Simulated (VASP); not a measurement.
# SrTl (P4/mmm) in VASP: a series of runs

SrTl is run at these levels: PBEsol; tasks: single point.

Program: VASP 6.6.1. These are calculated values, not measurements. Logs are shortened: lines on timing, memory, paths and dates and some standing lists are left out, and cuts for length are marked.

## 1. The cell of the first run

Symmetry: P4/mmm, No. 123, tetragonal system. Conventional cell: a = 4.092 Å, b = 4.092 Å, c = 4.153 Å, α = 90.00°, β = 90.00°, γ = 90.00°. Within 4.7 Å of Sr (site symmetry 4/mmm) lie 8 Tl at 3.56 Å and 6 Sr at 4.09 to 4.15 Å. Within 4.7 Å of Tl (site symmetry 4/mmm) lie 8 Sr at 3.56 Å and 6 Tl at 4.09 to 4.15 Å.

## 2. Single point, PBEsol (strain +0.015 along x and y, +0.030 along z)

INCAR

```
SYSTEM = SrTl
PREC     = Accurate       ! precision mode
ENCUT    = 520            ! plane-wave cutoff, eV
EDIFF    = 1E-7           ! SCF threshold, eV
ISMEAR   = 0              ! smearing method
SIGMA    = 0.15           ! smearing width, eV
LREAL    = .FALSE.        ! projectors in reciprocal space
LASPH    = .TRUE.         ! aspherical terms in the spheres
NELM     = 80             ! most SCF steps
ALGO     = Fast           ! electronic algorithm
ISIF     = 2              ! what is computed and relaxed
LWAVE    = .FALSE.        ! write WAVECAR
LCHARG   = .FALSE.        ! write CHGCAR
GGA      = PS             ! functional
NBANDS   = 18             ! bands
```

KPOINTS

```
regular mesh
0
G
  12 12 12
  0 0 0
```

POSCAR

```
SrTl
1.0
    4.0924800000      0.0000000000      0.0000000000
    0.0000000000      4.0924800000      0.0000000000
    0.0000000000      0.0000000000      4.1529600000
Sr Tl
1 1
Direct
    0.0000000000      0.0000000000      0.0000000000
    0.5000000000      0.5000000000      0.5000000000
```

Potentials or basis: VASP PAW PBE potentials, release 64 (Sr_sv, Tl_d).

Started as:

```
$ cat potpaw_PBE.64/Sr_sv/POTCAR potpaw_PBE.64/Tl_d/POTCAR > POTCAR
$ mpirun -np 1 vasp_std > vasp.out
```

OUTCAR:

```text
SYSTEM = SrTl
   PREC = Accurate
   ENCUT = 520
   EDIFF = 1E-7
   ISMEAR = 0
   LREAL = .FALSE.
   LASPH = .TRUE.
   NELM = 80
   ISIF = 2
   GGA = PS

 ion  position               nearest neighbor table
   1  0.000  0.000  0.000-   2 3.56   2 3.56   2 3.56   2 3.56   2 3.56   2 3.56   2 3.56   2 3.56

   2  0.500  0.500  0.500-   1 3.56   1 3.56   1 3.56   1 3.56   1 3.56   1 3.56   1 3.56   1 3.56

  LATTYP: Found a simple tetragonal cell.
 ALAT       =     4.0924800000
 C/A-ratio  =     1.0147783251

  Lattice vectors:

 A1 = (   4.0924800000,   0.0000000000,   0.0000000000)
 A2 = (   0.0000000000,   4.0924800000,   0.0000000000)
 A3 = (   0.0000000000,   0.0000000000,   4.1529600000)

Analysis of symmetry for initial positions (statically):
=====================================================================
 Subroutine PRICEL returns:
 Original cell was already a primitive cell.

 Routine SETGRP: Setting up the symmetry group for a
 simple tetragonal supercell.

 Subroutine GETGRP returns: Found 16 space group operations
 (whereof 16 operations were pure point group operations)
 out of a pool of 16 trial point group operations.

The static configuration has the point symmetry D_4h.

Analysis of symmetry for dynamics (positions and initial velocities):
=====================================================================
 Subroutine PRICEL returns:
 Original cell was already a primitive cell.

 Routine SETGRP: Setting up the symmetry group for a
 simple tetragonal supercell.

 Subroutine GETGRP returns: Found 16 space group operations
 (whereof 16 operations were pure point group operations)
 out of a pool of 16 trial point group operations.

The dynamic configuration has the point symmetry D_4h.

 Subroutine INISYM returns: Found 16 space group operations
 (whereof 16 operations are pure point group operations),
 and found     1 'primitive' translations

----------------------------------------------------------------------------------------

                                     Primitive cell

  volume of cell :      69.5554

  direct lattice vectors                    reciprocal lattice vectors
     4.092480000  0.000000000  0.000000000     0.244350614  0.000000000  0.000000000
     0.000000000  4.092480000  0.000000000     0.000000000  0.244350614  0.000000000
     0.000000000  0.000000000  4.152960000     0.000000000  0.000000000  0.240792110

  length of vectors
[... 81 lines left out ...]
   NELM   =     80;   NELMIN=  2; NELMDL= -5     # of ELM steps
   EDIFF  = 0.1E-06   stopping-criterion for ELM
   LREAL  =      F    real-space projection
   EDIFFG = 0.1E-05   stopping-criterion for IOM
   NSW    =      0    number of steps for IOM
   IBRION =     -1    ionic relax: 0-MD 1-quasi-New 2-CG
   NFREE  =      0    steps in history (QN), initial steepest desc. (CG)
   ISIF   =      2    stress and relaxation
   ISYM   =      2    0-nonsym 1-usesym 2-fastsym
   POTIM  = 0.5000    time-step for ionic-motion
   TEBEG  =    0.0;   TEEND  =   0.0 temperature during run
   PSTRESS=    0.0 pullay stress
   NELECT =      23.0000    total number of electrons
   NUPDOWN=      -1.0000    fix difference up-down
   EMIN   =  10.00;   EMAX   =-10.00  energy-range for DOS
   EFERMI =   0.00;   METHOD = LEGACY
   ISMEAR =     0;   SIGMA  =   0.15  broadening in eV -4-tet -1-fermi 0-gaus
   EFERMI_NEDOS =   21; number of points for ismear=-14 and -15
   IALGO  =     68    algorithm
   IMIX   =      4    mixing-type and parameters
     AMIX     =   0.40;   BMIX     =  1.00
     AMIX_MAG =   1.60;   BMIX_MAG =  1.00
  volume/ion in A,a.u.               =      34.78       234.69
  Fermi-wavevector in a.u.,A,eV,Ry     =   1.132071  2.139305 17.437031  1.281586
  Thomas-Fermi vector in A             =   2.268772
   LORBIT       =      0    0 simple, 1 ext, 2 COOP (PROOUT), +10 PAW based schemes
   GGA     = PS    functional components
   LHFCALC =     F    Hartree Fock is set to
   AEXX    =    0.0000 exact exchange contribution
   IVDW    =     0    specifies the selected vdW correction
   LEPSILON=     F    determine dielectric tensor
   LRPA    =     F    only Hartree local field effects (RPA)
 non-spin polarized calculation
 RMM-DIIS sequential band-by-band and
 Gauss-broadening in eV      SIGMA  =   0.15
  energy-cutoff  :      520.00
  volume of cell :       69.56
 maximum number of plane-waves:      1890
   NGX = 15   NGY = 15   NGZ = 15

 number of electron      22.9999992 magnetization

 Free energy of the ion-electron system (eV)
  ---------------------------------------------------
  ext. energy  EPLUGINS =         0.00000000
  ---------------------------------------------------
  free energy    TOTEN  =        -5.38964362 eV

  energy without entropy =       -5.37155048  energy(sigma->0) =       -5.38059705

 E-fermi :   3.9248     XC(G=0):  -9.1987

 val. band max:        3.9200300029   @ k =   0.3333   0.2500   0.0000
 cond. band min:       3.9592540645   @ k =   0.4167   0.1667   0.2500
 fundamental gap:      0.0392240616
 Fermi energy:         3.9247613505

 k-point     1 :       0.0000    0.0000    0.0000
  band No.  band energies     occupation
      1     -31.9254      2.00000
      2     -13.8970      2.00000
      3     -13.8892      2.00000
      4     -13.8892      2.00000
      5      -7.4392      2.00000
      6      -7.4310      2.00000
[... 481 lines left out ...]
      5      -7.4194      2.00000
      6      -7.3792      2.00000
[... 10 lines left out ...]
     17       9.3085      0.00000
     18       9.7854      0.00000

 [... further k-points ...]

------------------------ aborting loop because EDIFF is reached ----------------------------------------

  FORCE on cell =-STRESS in cart. coord.  units (eV):
  Direction    XX          YY          ZZ          XY          YZ          ZX
  --------------------------------------------------------------------------------------
  -------------------------------------------------------------------------------------
  Total       -0.7461387     -0.7461387     -0.8079466      0.0000000      0.0000000      0.0000000
  in kB      -17.1869680    -17.1869680    -18.6106841      0.0000000      0.0000000      0.0000000
  external PRESSURE =     -17.6615400 kB  Pullay stress =       0.0000000 kB

 VOLUME and BASIS-vectors are now :
 -----------------------------------------------------------------------------
  energy-cutoff  :      520.00
  volume of cell :       69.56
      direct lattice vectors                 reciprocal lattice vectors
     4.092480000  0.000000000  0.000000000     0.244350614  0.000000000  0.000000000
     0.000000000  4.092480000  0.000000000     0.000000000  0.244350614  0.000000000
     0.000000000  0.000000000  4.152960000     0.000000000  0.000000000  0.240792110

 POSITION                                       TOTAL-FORCE (eV/Angst)
 -----------------------------------------------------------------------------------
      0.00000      0.00000      0.00000         0.000000      0.000000      0.000000
      2.04624      2.04624      2.07648         0.000000      0.000000      0.000000
 -----------------------------------------------------------------------------------
    total drift:                                0.000000      0.000000      0.000000

  FREE ENERGIE OF THE ION-ELECTRON SYSTEM (eV)
  ---------------------------------------------------
  free  energy   TOTEN  =        -5.3896436164 eV

  energy  without entropy=       -5.3715504807  energy(sigma->0) =       -5.38059705
```

OSZICAR:

```text
N       E                     dE             d eps       ncg     rms          rms(c)
DAV:   1     0.108759898565E+03    0.10876E+03   -0.11602E+04  7056   0.115E+03
DAV:   2    -0.187142654477E+01   -0.11063E+03   -0.10881E+03  8072   0.250E+02
DAV:   3    -0.541478822009E+01   -0.35434E+01   -0.35213E+01 11462   0.346E+01
DAV:   4    -0.546820786985E+01   -0.53420E-01   -0.53337E-01  8816   0.351E+00
DAV:   5    -0.546922520890E+01   -0.10173E-02   -0.10168E-02  9658   0.421E-01    0.158E+01
RMM:   6    -0.540256570818E+01    0.66660E-01   -0.13734E-01  7457   0.254E+00    0.893E+00
RMM:   7    -0.539080605346E+01    0.11760E-01   -0.91817E-02  7876   0.253E+00    0.721E-01
RMM:   8    -0.538925270961E+01    0.15533E-02   -0.18953E-02  9012   0.895E-01    0.133E-01
RMM:   9    -0.538953018904E+01   -0.27748E-03   -0.27767E-03 10373   0.232E-01    0.931E-02
RMM:  10    -0.538962131799E+01   -0.91129E-04   -0.61421E-04 11658   0.939E-02    0.572E-02
RMM:  11    -0.538963372737E+01   -0.12409E-04   -0.13836E-04 10515   0.601E-02    0.301E-02
RMM:  12    -0.538963966176E+01   -0.59344E-05   -0.58004E-05 11496   0.275E-02    0.736E-03
RMM:  13    -0.538964156573E+01   -0.19040E-05   -0.17287E-05 11944   0.160E-02    0.509E-03
RMM:  14    -0.538964272363E+01   -0.11579E-05   -0.65220E-06 11295   0.970E-03    0.296E-03
RMM:  15    -0.538964315845E+01   -0.43483E-06   -0.26078E-06  9806   0.599E-03    0.189E-03
RMM:  16    -0.538964341202E+01   -0.25357E-06   -0.11651E-06  8188   0.397E-03    0.111E-03
RMM:  17    -0.538964355443E+01   -0.14241E-06   -0.57419E-07  7635   0.295E-03    0.390E-04
RMM:  18    -0.538964361639E+01   -0.61958E-07   -0.28875E-07  6136   0.182E-03
   1 F= -.53896436E+01 E0= -.53805970E+01  d E =-.180931E-01
```

stdout:

```text
POSCAR found type information on POSCAR SrTl
 POSCAR found :  2 types and       2 ions
 scaLAPACK will be used
[... 40 lines left out ...]
 num prob  num prob  num prob  num prob  num prob  num prob  num prob  num prob  num prob  num prob  num prob  num prob  num prob  num prob  num prob WARNING in EDDRMM: call to ZHEGV failed, returncode =   8  4     15
 num prob  num prob  num prob  num prob WARNING in EDDRMM: call to ZHEGV failed, returncode =   8  4     16
 num prob  num prob  num prob  num prob  num prob  num prob  num prob WARNING in EDDRMM: call to ZHEGV failed, returncode =   6  3     16
 num prob  num prob  num prob  num prob  num prob  num prob  num prob  num prob  num prob  num prob  num prob RMM:  18    -0.538964361639E+01   -0.61958E-07   -0.28875E-07  6136   0.182E-03
```

Wall time 2.6 min (1 thread of Intel Xeon 6975P-C (Granite Rapids), shared host); peak memory 0.37 GiB.

Results:

```
Free energy            : -5.3896 eV
Pressure               : -1.8 GPa
Band gap on the k mesh : zero (an odd number of electrons rules out a gap without spin polarisation)
```

Levels at points of the mesh, in eV from the Fermi level:
| k point | band 9 | band 10 | band 11 | band 12 | band 13 | band 14 | band 15 | band 16 |
| --- | --- | --- | --- | --- | --- | --- | --- | --- |
| (0.00, 0.00, 0.00) | -11.26 | -7.70 | 1.23 | 1.25 | 2.58 | 2.80 | 2.80 | 3.85 |
| (0.50, 0.00, 0.00) | -11.22 | -6.30 | -2.87 | 1.48 | 1.64 | 1.67 | 4.88 | 5.76 |
| (0.50, 0.50, 0.00) | -11.15 | -5.85 | -0.80 | -0.80 | 0.92 | 3.53 | 3.53 | 4.21 |
| (0.00, 0.00, 0.50) | -11.23 | -6.37 | -2.89 | 1.60 | 1.64 | 1.64 | 4.94 | 5.55 |
| (0.50, 0.00, 0.50) | -11.15 | -5.92 | -0.86 | -0.80 | 0.85 | 3.61 | 3.66 | 4.36 |
| (0.50, 0.50, 0.50) | -11.14 | -4.76 | -1.32 | -1.32 | -1.31 | 4.06 | 4.08 | 4.08 |

Caveat: the cell differs from its parent crystal (strain +0.015 along x and y, +0.030 along z); the PAW data sets were made with another functional, which shifts forces and pressure a little; spin-orbit coupling is left out, which moves the levels of the heavy elements.

## 3. Single point, PBEsol (strain +0.030 along x and y, +0.015 along z)

INCAR

```
PREC = Accurate ; ENCUT = 520
EDIFF = 1E-6 ; ISMEAR = 0
SIGMA = 0.15 ; LREAL = False
LASPH = True ; NELM = 80
ALGO = Fast ; ISIF = 2
LWAVE = False ; LCHARG = True
GGA = PS ; LELF = True
LVHAR = True ; NBANDS = 18
```

KPOINTS

```
Automatic mesh
0
Gamma
  12 12 12
```

POSCAR

```
SrTl
1.0
    4.1529600000      0.0000000000      0.0000000000
    0.0000000000      4.1529600000      0.0000000000
    0.0000000000      0.0000000000      4.0924800000
Sr Tl
1 1
Direct
    0.0000000000      0.0000000000      0.0000000000
    0.5000000000      0.5000000000      0.5000000000
```

Potentials or basis: VASP PAW PBE potentials, release 64 (Sr_sv, Tl_d).

Started as:

```
$ cat potpaw_PBE.64/Sr_sv/POTCAR potpaw_PBE.64/Tl_d/POTCAR > POTCAR
$ mpirun -np 1 vasp_std > vasp.out
```

Run time: 99 s. Hardware: 1 thread of Intel Xeon 6975P-C (Granite Rapids), shared host; peak memory 0.37 GiB.

Results (log left out):

```yaml
Free_energy: -5.3775 eV
Pressure: -2.1 GPa
Band_gap_on_the_k_mesh: zero (an odd number of electrons rules out a gap without spin polarisation)
```

Stress tensor (GPa, compression positive):
```
-2.13  0.00  0.00
 0.00 -2.13  0.00
 0.00  0.00 -1.95
```

Levels at points of the mesh, in eV from the Fermi level:
```csv
k point,band 7,band 8,band 9,band 10,band 11,band 12,band 13,band 14,band 15,band 16
"(0.00, 0.00, 0.00)",-11.26,-11.25,-11.25,-7.65,1.24,1.25,2.62,2.62,2.84,3.72
"(0.50, 0.00, 0.00)",-11.27,-11.25,-11.22,-6.33,-2.85,1.52,1.62,1.71,4.87,5.55
"(0.50, 0.50, 0.00)",-11.29,-11.29,-11.15,-5.93,-0.84,-0.84,0.81,3.64,3.64,4.34
"(0.00, 0.00, 0.50)",-11.28,-11.25,-11.21,-6.26,-2.82,1.54,1.54,1.66,4.81,5.66
"(0.50, 0.00, 0.50)",-11.30,-11.28,-11.14,-5.86,-0.83,-0.78,0.89,3.50,3.56,4.19
"(0.50, 0.50, 0.50)",-11.30,-11.15,-11.14,-4.78,-1.29,-1.28,-1.28,4.00,4.00,4.01
```

Caveat: the cell differs from its parent crystal (strain +0.030 along x and y, +0.015 along z); the PAW data sets were made with another functional, which shifts forces and pressure a little; spin-orbit coupling is left out, which moves the levels of the heavy elements.

The gap in the log of VASP goes by the Fermi energy; the results here count the filled bands.